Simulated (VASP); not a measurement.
# ZrOs (Cmmm) in VASP: single point with PBEsol

Aim: the single point of ZrOs with PBEsol.

Program: VASP 6.6.1. These are calculated values, not measurements. Logs are shortened: lines on timing, memory, paths and dates and some standing lists are left out, and cuts for length are marked.

**1. The cell of the first run**

Symmetry: Cmmm, No. 65, orthorhombic system. Conventional cell: a = 4.603 Å, b = 4.626 Å, c = 3.263 Å, α = 90.00°, β = 90.00°, γ = 90.00°. Within 3.7 Å of Zr (site symmetry mmm) lie 8 Os at 2.82 to 2.83 Å and 6 Zr at 3.26 Å. Os (site symmetry mmm) has 8 Zr at 2.82 to 2.83 Å and 6 Os at 3.26 Å within 3.7 Å.

**2. Single point, PBEsol (strain +0.0050 x Voigt [0, 0, 0, 0, 1, 0])**

The input, INCAR:

```
SYSTEM = ZrOs
ALGO = Fast
EDIFF = 1E-7
ENCUT = 520
GGA = PS
ISIF = 2
ISMEAR = 0
LASPH = .TRUE.
LCHARG = .FALSE.
LREAL = .FALSE.
LWAVE = .FALSE.
NBANDS = 17
NELM = 80
PREC = Accurate
SIGMA = 0.15
```

The input, KPOINTS:

```
k-points
0
G
  14 14 14
  0 0 0
```

The input, POSCAR:

```
ZrOs
1.0
    3.2630000000      0.0000000000      0.0081575000
    0.0000000000      3.2630000000      0.0000000000
    0.0081575000      0.0000000000      3.2630000000
Zr Os
1 1
Direct
    0.5000000000      0.5000000000      0.5000000000
    0.0000000000      0.0000000000      0.0000000000
```

Potentials or basis: VASP PAW PBE potentials, release 64 (Zr_sv, Os).

Command:

```sh
$ cat potpaw_PBE.64/Zr_sv/POTCAR potpaw_PBE.64/Os/POTCAR > POTCAR
$ mpirun -np 1 vasp_std > vasp.out
```

OUTCAR:

```text
SYSTEM = ZrOs
   EDIFF = 1E-7
   ENCUT = 520
   GGA = PS
   ISIF = 2
   ISMEAR = 0
   LASPH = .TRUE.
   LREAL = .FALSE.
   NELM = 80
   PREC = Accurate

 ion  position               nearest neighbor table
   1  0.500  0.500  0.500-   2 2.82   2 2.82   2 2.82   2 2.82   2 2.83   2 2.83   2 2.83   2 2.83

   2  0.000  0.000  0.000-   1 2.82   1 2.82   1 2.82   1 2.82   1 2.83   1 2.83   1 2.83   1 2.83

  LATTYP: Found a base centered orthorhombic cell.
 ALAT       =     4.6030424069
 B/A-ratio  =     1.0050125313
 C/A-ratio  =     0.7088789786

  Lattice vectors:

 A1 = (  -3.2630000000,   0.0000000000,  -0.0081575000)
 A2 = (   0.0081575000,   0.0000000000,   3.2630000000)
 A3 = (   0.0000000000,   3.2630000000,   0.0000000000)

Analysis of symmetry for initial positions (statically):
=====================================================================
 Subroutine PRICEL returns:
 Original cell was already a primitive cell.

 Routine SETGRP: Setting up the symmetry group for a
 base centered orthorhombic supercell.

 Subroutine GETGRP returns: Found  8 space group operations
 (whereof  8 operations were pure point group operations)
 out of a pool of  8 trial point group operations.

The static configuration has the point symmetry D_2h.

Analysis of symmetry for dynamics (positions and initial velocities):
=====================================================================
 Subroutine PRICEL returns:
 Original cell was already a primitive cell.

 Routine SETGRP: Setting up the symmetry group for a
 base centered orthorhombic supercell.

 Subroutine GETGRP returns: Found  8 space group operations
 (whereof  8 operations were pure point group operations)
 out of a pool of  8 trial point group operations.

The dynamic configuration has the point symmetry D_2h.

 Subroutine INISYM returns: Found  8 space group operations
 (whereof  8 operations are pure point group operations),
 and found     1 'primitive' translations

----------------------------------------------------------------------------------------

                                     Primitive cell

  volume of cell :      34.7415

  direct lattice vectors                    reciprocal lattice vectors
     3.263000000  0.000000000  0.008157500     0.306468357  0.000000000 -0.000766171
     0.000000000  3.263000000  0.000000000     0.000000000  0.306466442  0.000000000
     0.008157500  0.000000000  3.263000000    -0.000766171  0.000000000  0.306468357

  length of vectors
     3.263010197  3.263000000  3.263010197     0.306469315  0.306466442  0.306469315

  position of ions in fractional coordinates (direct lattice)
     0.500000000  0.500000000  0.500000000
     0.000000000  0.000000000  0.000000000

  ion indices of the primitive-cell ions
   primitive index   ion index
                 1           1
                 2           2

----------------------------------------------------------------------------------------

 KPOINTS: k-points

Automatic generation of k-mesh.
 Grid dimensions read from file:
 generate k-points for:   14   14   14

 Generating k-lattice:

  Cartesian coordinates                     Fractional coordinates (reciprocal lattice)
     0.021890597  0.000000000 -0.000054726     0.071428571  0.000000000 -0.000000000
     0.000000000  0.021890460  0.000000000     0.000000000  0.071428571  0.000000000
    -0.000054726  0.000000000  0.021890597    -0.000000000  0.000000000  0.071428571

  Length of vectors
     0.021890665  0.021890460  0.021890665

  Shift w.r.t. Gamma in fractional coordinates (k-lattice)
     0.000000000  0.000000000  0.000000000

 Subroutine IBZKPT returns following result:
 ===========================================

 Found    456 irreducible k-points:

 Following reciprocal coordinates:
            Coordinates               Weight
  0.000000  0.000000  0.000000      1.000000
  0.071429  0.000000  0.000000      4.000000
  0.142857  0.000000  0.000000      4.000000
  0.214286  0.000000 -0.000000      4.000000
  0.285714  0.000000  0.000000      4.000000
  0.357143  0.000000  0.000000      4.000000
[... 16 lines left out ...]
  0.428571  0.142857 -0.000000      8.000000
  0.500000  0.142857  0.000000      4.000000
 [... further k-points ...]
   k-points           NKPTS =    456   k-points in BZ     NKDIM =    456   number of bands    NBANDS=     17
   number of dos      NEDOS =    301   number of ions     NIONS =      2
   total plane-waves  NPLWV =  13824
   dimension x,y,z NGX =    24 NGY =   24 NGZ =   24
   dimension x,y,z NGXF=    48 NGYF=   48 NGZF=   48
   ions per type =               1   1
   NGX,Y,Z   is equivalent  to a cutoff of  12.23, 12.23, 12.23 a.u.
   NGXF,Y,Z  is equivalent  to a cutoff of  24.46, 24.46, 24.46 a.u.
 SYSTEM =  ZrOs
   PREC   = accura    normal or accurate (medium, high low for compatibility)
   ISTART =      0    job   : 0-new  1-cont  2-samecut
   ICHARG =      2    charge: 1-file 2-atom 10-const
   ISPIN  =      1    spin polarized calculation?
   LNONCOLLINEAR =      F non collinear calculations
   LSORBIT =      F    spin-orbit coupling
   LASPH  =      T    aspherical Exc in radial PAW
   ENCUT  =  520.0 eV  38.22 Ry    6.18 a.u.   6.07  6.07  6.07*2*pi/ulx,y,z
   NELM   =     80;   NELMIN=  2; NELMDL= -5     # of ELM steps
   EDIFF  = 0.1E-06   stopping-criterion for ELM
   LREAL  =      F    real-space projection
   EDIFFG = 0.1E-05   stopping-criterion for IOM
   NSW    =      0    number of steps for IOM
   IBRION =     -1    ionic relax: 0-MD 1-quasi-New 2-CG
   NFREE  =      0    steps in history (QN), initial steepest desc. (CG)
   ISIF   =      2    stress and relaxation
   ISYM   =      2    0-nonsym 1-usesym 2-fastsym
   POTIM  = 0.5000    time-step for ionic-motion
   TEBEG  =    0.0;   TEEND  =   0.0 temperature during run
   PSTRESS=    0.0 pullay stress
   NELECT =      20.0000    total number of electrons
   NUPDOWN=      -1.0000    fix difference up-down
   EMIN   =  10.00;   EMAX   =-10.00  energy-range for DOS
   EFERMI =   0.00;   METHOD = LEGACY
   ISMEAR =     0;   SIGMA  =   0.15  broadening in eV -4-tet -1-fermi 0-gaus
   EFERMI_NEDOS =   21; number of points for ismear=-14 and -15
   IALGO  =     68    algorithm
   IMIX   =      4    mixing-type and parameters
     AMIX     =   0.40;   BMIX     =  1.00
     AMIX_MAG =   1.60;   BMIX_MAG =  1.00
  volume/ion in A,a.u.               =      17.37       117.22
  Fermi-wavevector in a.u.,A,eV,Ry     =   1.361869  2.573559 25.234550  1.854687
  Thomas-Fermi vector in A             =   2.488408
   LORBIT       =      0    0 simple, 1 ext, 2 COOP (PROOUT), +10 PAW based schemes
   GGA     = PS    functional components
   LHFCALC =     F    Hartree Fock is set to
   AEXX    =    0.0000 exact exchange contribution
   IVDW    =     0    specifies the selected vdW correction
   LEPSILON=     F    determine dielectric tensor
   LRPA    =     F    only Hartree local field effects (RPA)
 non-spin polarized calculation
 RMM-DIIS sequential band-by-band and
 Gauss-broadening in eV      SIGMA  =   0.15
  energy-cutoff  :      520.00
  volume of cell :       34.74
 maximum number of plane-waves:       956
   NGX = 13   NGY = 13   NGZ = 13

 number of electron      20.0000000 magnetization

 Free energy of the ion-electron system (eV)
  ---------------------------------------------------
  ext. energy  EPLUGINS =         0.00000000
  ---------------------------------------------------
  free energy    TOTEN  =       -22.41766605 eV

  energy without entropy =      -22.41422314  energy(sigma->0) =      -22.41594459

 E-fermi :   9.6532     XC(G=0): -12.7637

 val. band max:        9.6443849820   @ k =   0.1429   0.5000   0.0000
 cond. band min:       9.7024127309   @ k =  -0.4286   0.0000   0.1429
 fundamental gap:      0.0580277489
 Fermi energy:         9.6531573455

 k-point     1 :       0.0000    0.0000    0.0000
  band No.  band energies     occupation
      1     -38.9613      2.00000
      2     -16.8506      2.00000
      3     -16.8488      2.00000
      4     -16.8471      2.00000
      5       1.6888      2.00000
      6       4.4883      2.00000
[... 9 lines left out ...]
     16      17.7398      0.00000
     17      17.7716      0.00000

 k-point     2 :       0.0714    0.0000    0.0000
  band No.  band energies     occupation
      1     -38.9590      2.00000
      2     -16.8763      2.00000
      3     -16.8479      2.00000
      4     -16.8478      2.00000
      5       1.8014      2.00000
      6       4.5407      2.00000
[... 9 lines left out ...]
     16      17.4083      0.00000
     17      18.3577      0.00000

 k-point     3 :       0.1429    0.0000    0.0000
  band No.  band energies     occupation
      1     -38.9526      2.00000
      2     -16.9520      2.00000
      3     -16.8451      2.00000
      4     -16.8451      2.00000
      5       2.1301      2.00000
      6       4.6956      2.00000
[... 9 lines left out ...]
     16      16.5468      0.00000
     17      19.6146      0.00000

 k-point     4 :       0.2143    0.0000   -0.0000
  band No.  band energies     occupation
      1     -38.9432      2.00000
      2     -17.0597      2.00000
      3     -16.8412      2.00000
      4     -16.8412      2.00000
      5       2.6488      2.00000
      6       4.9466      2.00000
[... 9 lines left out ...]
     16      15.6053      0.00000
     17      21.1042      0.00000
[... 343 lines left out ...]
      1     -38.9165      2.00000
      2     -17.2620      2.00000
      3     -16.9192      2.00000
      4     -16.8234      2.00000
      5       4.1676      2.00000
      6       5.6683      2.00000
[... 9 lines left out ...]
     16      15.3603      0.00000
     17      21.9852      0.00000

 k-point    23 :       0.4286    0.1429   -0.0000
  band No.  band energies     occupation
      1     -38.9103      2.00000
      2     -17.3298      2.00000
      3     -16.9142      2.00000
      4     -16.8197      2.00000
      5       4.6898      2.00000
      6       5.8446      2.00000
[... 9 lines left out ...]
     16      15.3170      0.00000
     17      22.6152      0.00000

 k-point    24 :       0.5000    0.1429    0.0000
  band No.  band energies     occupation
      1     -38.9081      2.00000
      2     -17.3537      2.00000
      3     -16.9125      2.00000
      4     -16.8183      2.00000
      5       4.9239      2.00000
      6       5.8762      2.00000
[... 9 lines left out ...]
     16      15.3730      0.00000
     17      22.9347      0.00000

 [... further k-points ...]

------------------------ aborting loop because EDIFF is reached ----------------------------------------

  FORCE on cell =-STRESS in cart. coord.  units (eV):
  Direction    XX          YY          ZZ          XY          YZ          ZX
  --------------------------------------------------------------------------------------
  -------------------------------------------------------------------------------------
  Total       -0.6788133     -0.6782307     -0.6788133      0.0000000      0.0000000     -0.0996533
  in kB      -31.3049059    -31.2780383    -31.3049059      0.0000000      0.0000000     -4.5957223
  external PRESSURE =     -31.2959501 kB  Pullay stress =       0.0000000 kB

 VOLUME and BASIS-vectors are now :
 -----------------------------------------------------------------------------
  energy-cutoff  :      520.00
  volume of cell :       34.74
      direct lattice vectors                 reciprocal lattice vectors
     3.263000000  0.000000000  0.008157500     0.306468357  0.000000000 -0.000766171
     0.000000000  3.263000000  0.000000000     0.000000000  0.306466442  0.000000000
     0.008157500  0.000000000  3.263000000    -0.000766171  0.000000000  0.306468357

 POSITION                                       TOTAL-FORCE (eV/Angst)
 -----------------------------------------------------------------------------------
      1.63558      1.63150      1.63558         0.000000      0.000000      0.000000
      0.00000      0.00000      0.00000        -0.000000      0.000000      0.000000
 -----------------------------------------------------------------------------------
    total drift:                                0.000000     -0.000000     -0.000000

  FREE ENERGIE OF THE ION-ELECTRON SYSTEM (eV)
  ---------------------------------------------------
  free  energy   TOTEN  =       -22.4176660453 eV

  energy  without entropy=      -22.4142231364  energy(sigma->0) =      -22.41594459
```

It took 3 min on 1 thread of AMD EPYC 9R45 (Zen 5), shared host; peak memory 0.35 GiB.

What came out:

| Item | Value |
| --- | --- |
| Free energy | -22.4177 eV |
| Pressure | -3.1 GPa |
| Band gap on the k mesh | zero (bands 10 and 11 overlap by 1.34 eV) |

Levels at points of the mesh, in eV from the Fermi level:
```tsv
k point	band 8	band 9	band 10	band 11	band 12	band 13
(0.00, 0.00, 0.00)	-1.58	-1.55	-1.52	2.17	2.17	5.21
(0.50, 0.00, 0.00)	-1.63	-1.63	-1.09	-0.65	1.01	1.01
(0.00, 0.50, 0.00)	-1.64	-1.63	-1.09	-0.65	1.01	1.02
(0.50, 0.50, 0.00)	-3.28	0.53	0.61	1.24	1.24	2.84
(0.50, 0.00, 0.50)	-3.27	0.53	0.61	1.20	1.28	2.84
(0.50, 0.50, 0.50)	-2.13	-2.12	-2.10	0.63	0.63	3.90
```

Caveat: the cell differs from its parent crystal (strain +0.0050 x Voigt [0, 0, 0, 0, 1, 0]); the cell stands under tension; the PAW data sets were made with another functional, which shifts forces and pressure a little; spin-orbit coupling is left out, which moves the levels of the heavy elements.

The gap in the log of VASP goes by the Fermi energy; the results here count the filled bands.